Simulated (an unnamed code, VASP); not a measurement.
# Cross-check of BeTe between VASP and the unnamed code

Wanted: the spread between two codes on one cell, functional and k mesh. The cell comes out of the VASP series on this material, whose earlier steps may have relaxed, scaled or displaced it; both programs get it as it stands.

Program: the unnamed code. Level of theory: plane waves, with VASP 6.6.1 beside it; relaxation of cell and atoms at LDA and relaxation of cell and atoms at PBEsol, spin-orbit coupling. Results are calculated unless marked as measured.

### Step 1. The starting structure

It takes space group F-43m (No. 216, cubic). The conventional cell has a = 5.563 Å, b = 5.563 Å, c = 5.563 Å, α = 90.00°, β = 90.00°, γ = 90.00°. Te has 4 Be at 2.41 Å nearest. Be has 4 Te at 2.41 Å nearest. Farther neighbours and most contacts between anions are not listed.

### Step 2. The unnamed code: relaxation of cell and atoms, LDA

The unnamed code runs on its default PAW (the set named soft_2) files.

The relaxed volume is the usual yardstick between codes: its relative difference is about their pressure difference at one cell divided by the bulk modulus.

input.yaml

```yaml
crystal:
  lattice:
    - [0.0, 2.7816002264, 2.7816002264]
    - [2.7816002264, 0.0, 2.7816002264]
    - [2.7816002264, 2.7816002264, 0.0]
  atoms:
    - { symbol: Te, position: [0.25, 0.25, 0.25] }
    - { symbol: Be, position: [0.0, 0.0, 0.0] }
hamiltonian:
  xc: lda
  pseudopotentials: { kind: paw }
kpoints:
  mp_grid: { grid: [6, 6, 6] }
scf:
  occupations: { method: gaussian, width: 0.03 }
relax:
  f_tol: 0.01
  max_steps: 60
  cell: { stress_tol: 0.05 }
output:
  forces: true
  stress: true
```

Started as:

```sh
$ dft run input.yaml --threads 4 --pin off --max-ram 9216MiB --backend cpu --events-out ev --progress --plain --runs-dir out
```

Numbers of over 12 decimals in the logs are rounded to 6 here.

The log of the run:

```text
Engine: dft, x86_64-unknown-linux-gnu
Pseudopotentials: kind: paw
Pseudopotential: Te, paw, valence charge 16, recommended cutoff 420 eV (normal), Te.paw
Pseudopotential: Be, paw, valence charge 2, recommended cutoff 420 eV (normal), Be.paw
Functional definition: SPW92
  exchange = slater_x
  correlation = pw_c
Crystal: 2 atoms, lattice volume = 43.044 Å³
Basis set: ecut = 420 eV, 869 PW (Γ)
Bands: 13, of which v1, the nominal top of the filled ones, is band 9 counted from 1 (8 counted from 0)
Symmetry: 24 space group operations
Space group: F-43m (ITA 216), of the structure as read, at distance tolerance 3.5e-5 Å
k-points: 16 of 216 (time reversal used)
Non-local potential: Te, projectors of the file, l = 0: 2, l = 1: 2, l = 2: 2, l = 3: 2
Non-local potential: Be, projectors of the file, l = 0: 2, l = 1: 2, l = 2: 1
PAW form: soft (Blöchl's): semilocal exchange-correlation on the pseudo side does not see the compensation charge
PAW frozen core: Te, regenerated for the run's functional, and the local potential with it (the file was generated under x = pbe(κ = 0.804, μ = 0.219515), c = pbe(β = 0.066725))
PAW frozen core: Be, regenerated for the run's functional, and the local potential with it (the file was generated under x = pbe(κ = 0.804, μ = 0.219515), c = pbe(β = 0.066725))
PAW one-centre angular grid: Te, 590 points (default); XC on 64 Gauss nodes
PAW one-centre angular grid: Be, 110 points (default); XC on 64 Gauss nodes
Initial density: superposition of atomic densities (neutral atoms: chi_scale 0, normalization atom), corrected by the library's trained network
Initial wavefunctions: pseudopotential atomic-orbital guess
Functional: x = slater, c = lda
SCF iter   1: F=—  HF=-6916.148062 eV  |F-HF|=—  |Δ(HF+E_count)|=         —  Δρ=4.88e-3  dr2=8.22e-3  ethr=1.77e-3  ⟨swp⟩=6.6  Hψ=1332  notcnv=0
preconditioner: auto → none  [insulator: Δε(μ)=1.832 eV  Ē_g=10.481 eV  σ=0.030 eV  W_gap=1.00  n_scr=14 (ndim 8)  ℏωp=16.0 eV  f_vac=0.009  D(μ)=0.00/eV (n_scr^D=0)  ε∞_Penn≈3.3]
SCF iter   2: F=—  HF=-6916.145302 eV  |F-HF|=—  |Δ(HF+E_count)|=   2.76e-3  Δρ=1.97e-3  dr2=6.64e-4  ethr=4.57e-5  ⟨swp⟩=2.3  Hψ=420  notcnv=0
SCF iter   3: F=—  HF=-6916.144967 eV  |F-HF|=—  |Δ(HF+E_count)|=   3.35e-4  Δρ=7.65e-4  dr2=1.10e-4  ethr=3.69e-6  ⟨swp⟩=2.1  Hψ=352  notcnv=0
SCF iter   4: F=—  HF=-6916.144954 eV  |F-HF|=—  |Δ(HF+E_count)|=   1.28e-5  Δρ=1.23e-4  dr2=4.02e-6  ethr=6.08e-7  ⟨swp⟩=1.9  Hψ=273  notcnv=0
SCF iter   5: F=—  HF=-6916.144954 eV  |F-HF|=—  |Δ(HF+E_count)|=   6.21e-7  Δρ=1.36e-5  dr2=8.68e-8  ethr=2.23e-8  ⟨swp⟩=2.2  Hψ=353  notcnv=0
SCF iter   6: F=-6916.144954 eV  HF=-6916.144954 eV  |F-HF|=4.09e-11  |Δ(HF+E_count)|=   1.68e-8  Δρ=1.02e-6  dr2=2.90e-10  ethr=4.82e-10  ⟨swp⟩=2.9  Hψ=723  notcnv=0
SCF 1 converged in 6 iterations: F = -6916.144954 eV  dr2 = 2.90e-10
  greatest PAW one-centre occupation: 0.999 electrons in one spin orbital (limit 2), on the Te atom at site 0 (counted from 0), in its partial waves of l = 2
relax step   1: F+E_penalty+E_count = -6916.14495361 eV  Δ(F+E_penalty+E_count) = +0.000e0 eV  max|allowed force component| = 1.538e-16 eV/Å  Δτ_max = 0.0000 Å  P = -0.252 GPa  Ω = 43.044 Å³  (6 SCF iters, dr2 threshold 1.00e-7 eV, accepted)
[...]
relax step   2: F+E_penalty+E_count = -6916.14511748 eV  Δ(F+E_penalty+E_count) = -1.639e-4 eV  max|allowed force component| = 2.718e-17 eV/Å  Δτ_max = 0.0000 Å  P = +0.086 GPa  Ω = 42.815 Å³  energy of the carried Pulay correction = +4.364e-5 eV  (4 SCF iters, dr2 threshold 1.59e-7 eV, accepted)
[...]
relax step   3: F+E_penalty+E_count = -6916.14512171 eV  Δ(F+E_penalty+E_count) = -4.234e-6 eV  max|allowed force component| = 6.765e-17 eV/Å  Δτ_max = 0.0000 Å  P = -0.001 GPa  Ω = 42.873 Å³  energy of the carried Pulay correction = +3.261e-5 eV  (4 SCF iters, dr2 threshold 1.83e-8 eV, accepted)
[...]
relax step   4: F+E_penalty+E_count = -6916.14508263 eV  Δ(F+E_penalty+E_count) = +3.908e-5 eV  max|allowed force component| = 5.262e-17 eV/Å  Δτ_max = 0.0000 Å  P = -0.001 GPa  Ω = 42.873 Å³  stress off target by 8.27e-4 GPa  SCF on the basis re-selected at this cell (its energy is not comparable with the rows above)  (4 SCF iters)
basis re-selected at this cell: Δ(F+E_penalty+E_count) = +3.908e-5 eV, ΔP = -0.000 GPa vs the last step (what re-selecting the basis moved, of the pressure what is left beyond the Pulay correction that the steps carried, after the strain that the cell walked since its last selection, with what the two solves' SCF thresholds leave and, on support functions, any second-order correction that the steps lacked; it is no m [...]
SCF converged after 4 iterations
Free energy (F): -6916.145083 eV
Harris-Foulkes:  -6916.145083 eV  (|F-HF|=2.73e-12)
Internal energy: -6916.145083 eV  (E = F + TS)
E sigma→0 (E₀):  -6916.145083 eV
Fermi energy:    8.600410 eV
--- Per-component energies (eV) ---
  E_band       = -263.753284
  E_kinetic    = 202.288019
  E_local      = -1342.761802  (includes V_loc(G=0)·N_el)
  E_nonlocal   = -299.280128
  E_hartree    = 843.676319
  E_xc         = -143.366942
  E_vxc        = -125.674116  (∫ρ·V_xc dr)
  E_paw        = -4566.095500  (= ΣΔE_a)
  E_vpaw       = -385.677632  (= ΣTr[D̂ρ^β])
  E_aug_tail   = -0.000187  (compensation charges beyond the density's cutoff)
  E_ewald      = -1611.313810
  E_core_change = 0.708948  (= ΣΔE_core)
  E_smearing   = -0.000000  (= −TS)
  E_closure    = -0.000000  (closes the sum)
  Σ components = -6916.145083   (vs F -6916.145083, Δ=0.00e0)
--- Forces (eV/Å), atoms counted from 1 ---
  atom   1  Te    -0.00000000    -0.00000000    -0.00000000
  atom   2  Be     0.00000000    -0.00000000    -0.00000000
  max |Σ_I F_I| component: 1.45e-16 eV/Å
--- Stress (GPa, compression-positive) ---
       -0.000827      -0.000000      -0.000000
       -0.000000      -0.000827       0.000000
       -0.000000       0.000000      -0.000827
  P = ⅓ Tr σ = -0.0008 GPa (-0.008 kbar)
--- Relaxed structure (3 steps of the walk, 3 accepted, 1 SCFs on fresh bases) ---
  F+E_penalty+E_count = -6916.14508263 eV   max|allowed force component| = 5.262e-17 eV/Å   (the final SCF, on the basis selected at the relaxed cell)
  cell:  # Å, volume = 42.8731 Å³
    - [0, 2.777911, 2.777911]
    - [2.777911, 0, 2.777911]
    - [2.777911, 2.777911, 0]
  atoms:
    - { symbol: Te, position: [0.25, 0.25, 0.25] }
    - { symbol: Be, position: [0, 0, 0] }
```

Wall time 2.3 s (4 threads of Intel Xeon Platinum 8375C at 2.90GHz (Ice Lake), shared host); peak memory 0.38 GiB; 4.3 s of CPU time.

### Step 3. VASP: relaxation of cell and atoms, LDA

The same cell, functional (in two slightly different forms), mesh and smearing now go to VASP, with its own data sets and cutoff.

Lines of VASP's logs that name or quote its potential files are left out.

INCAR

```
SYSTEM = BeTe
PREC = Accurate
ENCUT = 450
EDIFF = 1E-06
NELM = 100
ISMEAR = 0
SIGMA = 0.03
LREAL = .FALSE.
ALGO = Normal
GGA = CA
NBANDS = 10
LORBIT = 11
LWAVE = .FALSE.
LCHARG = .FALSE.
KPAR = 2
IBRION = 2
NSW = 50
ISIF = 3
EDIFFG = -0.004
```

POSCAR

```
BeTe
1.0
    0.0000000000      2.7816002264      2.7816002264
    2.7816002264      0.0000000000      2.7816002264
    2.7816002264      2.7816002264      0.0000000000
Te Be
1 1
Direct
    0.2500000000      0.2500000000      0.2500000000
    0.0000000000      0.0000000000      0.0000000000
```

KPOINTS

```
Automatic mesh
0
Gamma
6 6 6
0 0 0
```

PAW data sets: Te and Be (LDA family, release 64).

Started as:

```sh
$ mpirun -np 2 vasp_std
```

The log of the run:

```text
[banner, memory and clock lines left out]
running    2 mpi-ranks, on    1 nodes
 distrk:  each k-point on    1 cores,    2 groups
 distr:  one band on    1 cores,    1 groups

 POSCAR found type information on POSCAR TeBe
 POSCAR found :  2 types and       2 ions
 LDA part: xc-table for (Slater(with rela. corr.)+CA(PZ))
 , standard interpolation
 POSCAR, INCAR and KPOINTS ok, starting setup
 FFT: planning ... GRIDC
 FFT: planning ... GRID_SOFT
 FFT: planning ... GRID
 WAVECAR not read
 entering main loop
       N       E                     dE             d eps       ncg     rms          rms(c)
DAV:   1     0.146815811511E+02    0.14682E+02   -0.30349E+03   320   0.576E+02
DAV:   2    -0.817370786639E+01   -0.22855E+02   -0.22491E+02   448   0.868E+01
DAV:   3    -0.892539927533E+01   -0.75169E+00   -0.75096E+00   384   0.175E+01
DAV:   4    -0.893348626445E+01   -0.80870E-02   -0.80865E-02   394   0.214E+00
DAV:   5    -0.893361473471E+01   -0.12847E-03   -0.12847E-03   390   0.234E-01    0.444E+00
DAV:   6    -0.877388016446E+01    0.15973E+00   -0.17970E-01   352   0.166E+00    0.259E+00
DAV:   7    -0.872083528043E+01    0.53045E-01   -0.13807E-01   372   0.164E+00    0.470E-01
DAV:   8    -0.872007066136E+01    0.76462E-03   -0.63335E-03   362   0.459E-01    0.114E-01
DAV:   9    -0.872012637941E+01   -0.55718E-04   -0.20088E-04   378   0.969E-02    0.373E-02
DAV:  10    -0.872012972732E+01   -0.33479E-05   -0.23802E-05   360   0.236E-02    0.144E-02
DAV:  11    -0.872012965858E+01    0.68734E-07   -0.74614E-07   270   0.563E-03
   1 F= -.87201297E+01 E0= -.87201297E+01  d E =-.872013E+01
 curvature:   0.00 expect dE= 0.000E+00 dE for cont linesearch  0.000E+00
 trial: gam= 0.00000 g(F)=  0.693E-47 g(S)=  0.154E-05 ort = 0.000E+00 (trialstep = 0.100E+01)
 search vector abs. value=  0.154E-05
 reached required accuracy - stopping structural energy minimisation
```

From OUTCAR (step 3):

```text
ion  position               nearest neighbor table
   1  0.250  0.250  0.250-   2 2.41   2 2.41   2 2.41   2 2.41
   2  0.000  0.000  0.000-   1 2.41   1 2.41   1 2.41   1 2.41

  LATTYP: Found a face centered cubic cell.
 ALAT       =     5.5632004528

 Subroutine GETGRP returns: Found 24 space group operations
 (whereof 24 operations were pure point group operations)

The static configuration has the point symmetry T_d .

 Found     16 irreducible k-points:

   k-points           NKPTS =     16   k-points in BZ     NKDIM =     16   number of bands    NBANDS=     10

   dimension x,y,z NGX =    28 NGY =   28 NGZ =   28
   dimension x,y,z NGXF=    56 NGYF=   56 NGZF=   56

   ENCUT  =  450.0 eV  33.07 Ry    5.75 a.u.   6.80  6.80  6.80*2*pi/ulx,y,z

   NELECT =       8.0000    total number of electrons

 k-points in reciprocal lattice and weights: Automatic mesh
   0.00000000  0.00000000  0.00000000       0.005
   0.16666667  0.00000000  0.00000000       0.037
   0.33333333  0.00000000  0.00000000       0.037
   0.50000000  0.00000000  0.00000000       0.019
   0.16666667  0.16666667  0.00000000       0.028
   0.33333333  0.16666667  0.00000000       0.111
   0.50000000  0.16666667  0.00000000       0.111
  -0.33333333  0.16666667  0.00000000       0.111
  -0.16666667  0.16666667  0.00000000       0.056
[...]
-0.33333333  0.33333333  0.16666667       0.111
  -0.33333333  0.50000000  0.16666667       0.056

 average (electrostatic) potential at core
       1 -89.2666       2 -31.7135

 E-fermi :   5.5437

 k-point     1 :       0.0000    0.0000    0.0000
  band No.  band energies     occupation
      1      -7.1987      2.00000
      2       5.3665      2.00000
      3       5.3665      2.00000
      4       5.3665      2.00000
      5       8.9186      0.00000
      6       8.9186      0.00000
      7       8.9186      0.00000
      8       9.3616      0.00000
      9      13.5988      0.00000
    ...

 k-point     2 :       0.1667    0.0000    0.0000
  band No.  band energies     occupation
      1      -6.9273      2.00000
      2       3.2954      2.00000
      3       4.9628      2.00000
      4       4.9628      2.00000
      5       8.8551      0.00000
      6       9.4847      0.00000
      7       9.4847      0.00000
      8      11.2989      0.00000
      9      14.1879      0.00000
    ...

 k-point     3 :       0.3333    0.0000    0.0000
  band No.  band energies     occupation
      1      -6.2435      2.00000
      2       0.7337      2.00000
      3       4.3948      2.00000
      4       4.3948      2.00000
      5       8.6135      0.00000
      6       9.9426      0.00000
      7       9.9426      0.00000
      8      13.0462      0.00000
      9      14.7538      0.00000
    ...

  Total        0.0046084      0.0046084      0.0046084      0.0000000      0.0000000     -0.0000000
  in kB        0.1715329      0.1715329      0.1715329      0.0000000      0.0000000     -0.0000000
  external PRESSURE =       0.1715329 kB  Pullay stress =       0.0000000 kB

  energy-cutoff  :      450.00
  volume of cell :       43.04
      direct lattice vectors                 reciprocal lattice vectors
     0.000000000  2.781600226  2.781600226    -0.179752646  0.179752646  0.179752646
     2.781600226  0.000000000  2.781600226     0.179752646 -0.179752646  0.179752646
     2.781600226  2.781600226  0.000000000     0.179752646  0.179752646 -0.179752646

 POSITION                                       TOTAL-FORCE (eV/Angst)
 -----------------------------------------------------------------------------------
      1.39080      1.39080      1.39080         0.000000      0.000000      0.000000
      0.00000      0.00000      0.00000        -0.000000     -0.000000     -0.000000
 -----------------------------------------------------------------------------------
    total drift:                                0.000000      0.000000      0.000000

  FREE ENERGIE OF THE ION-ELECTRON SYSTEM (eV)
  ---------------------------------------------------
  free  energy   TOTEN  =        -8.7201296586 eV

  energy  without entropy=       -8.7201296586  energy(sigma->0) =       -8.72012966

 reached required accuracy - stopping structural energy minimisation

 total charge
# of ion       s       p       d       tot
------------------------------------------
    1        1.336   2.168   0.037   3.541
    2        0.375   0.603   0.000   0.978
--------------------------------------------------
tot          1.711   2.771   0.037   4.519

[... 3 further parts left out ...]
```

The run keeps the 24 symmetry operations of its start, so it cannot find a distortion of lower symmetry.

### Step 4. Side by side

Known differences besides the PAW data sets themselves: the two LDA forms differ slightly; both relaxations stop at a tolerance, which leaves soft axes loose, and VASP keeps its plane-wave basis; the data sets hold 18 valence electrons in the unnamed code (default PAW (the set named soft_2) files) and 8 in VASP; the cutoff is 420 eV in the unnamed code and 450 eV in VASP; the unnamed code makes its cores anew for this functional, VASP keeps those of its LDA data sets; the unnamed code adds a Pulay correction to the stress that steers its cell, VASP none. Total energies have different zeros and are not compared.

Compared:

```
                                         quantity  unnamed  VASP  difference
                                      volume (Å³)   42.87  43.04     -0.40 %
edge a after relaxation, in the typed setting (Å)   3.929  3.934     -0.13 %
```

The walks stopped with 0.00 GPa left in the unnamed code and 0.02 GPa in VASP; each walk ends within a tolerance, so the volume difference is uncertain by about these residues over the bulk modulus, most in soft cells.

[end of part 1 of 2]

[Lines on the potential files, build, host, timing and source positions are cut from VASP's logs without a mark.]

[Logs are printed without paths, hosts, clocks, repeated set-up lines and the standing remarks that a program may print on its own settings, such as how far it seeks lower states.]

[Hosts, paths, dates, database ids (printed as entryN), source tags and the programs' standing remarks are cut or masked in the printed files.]
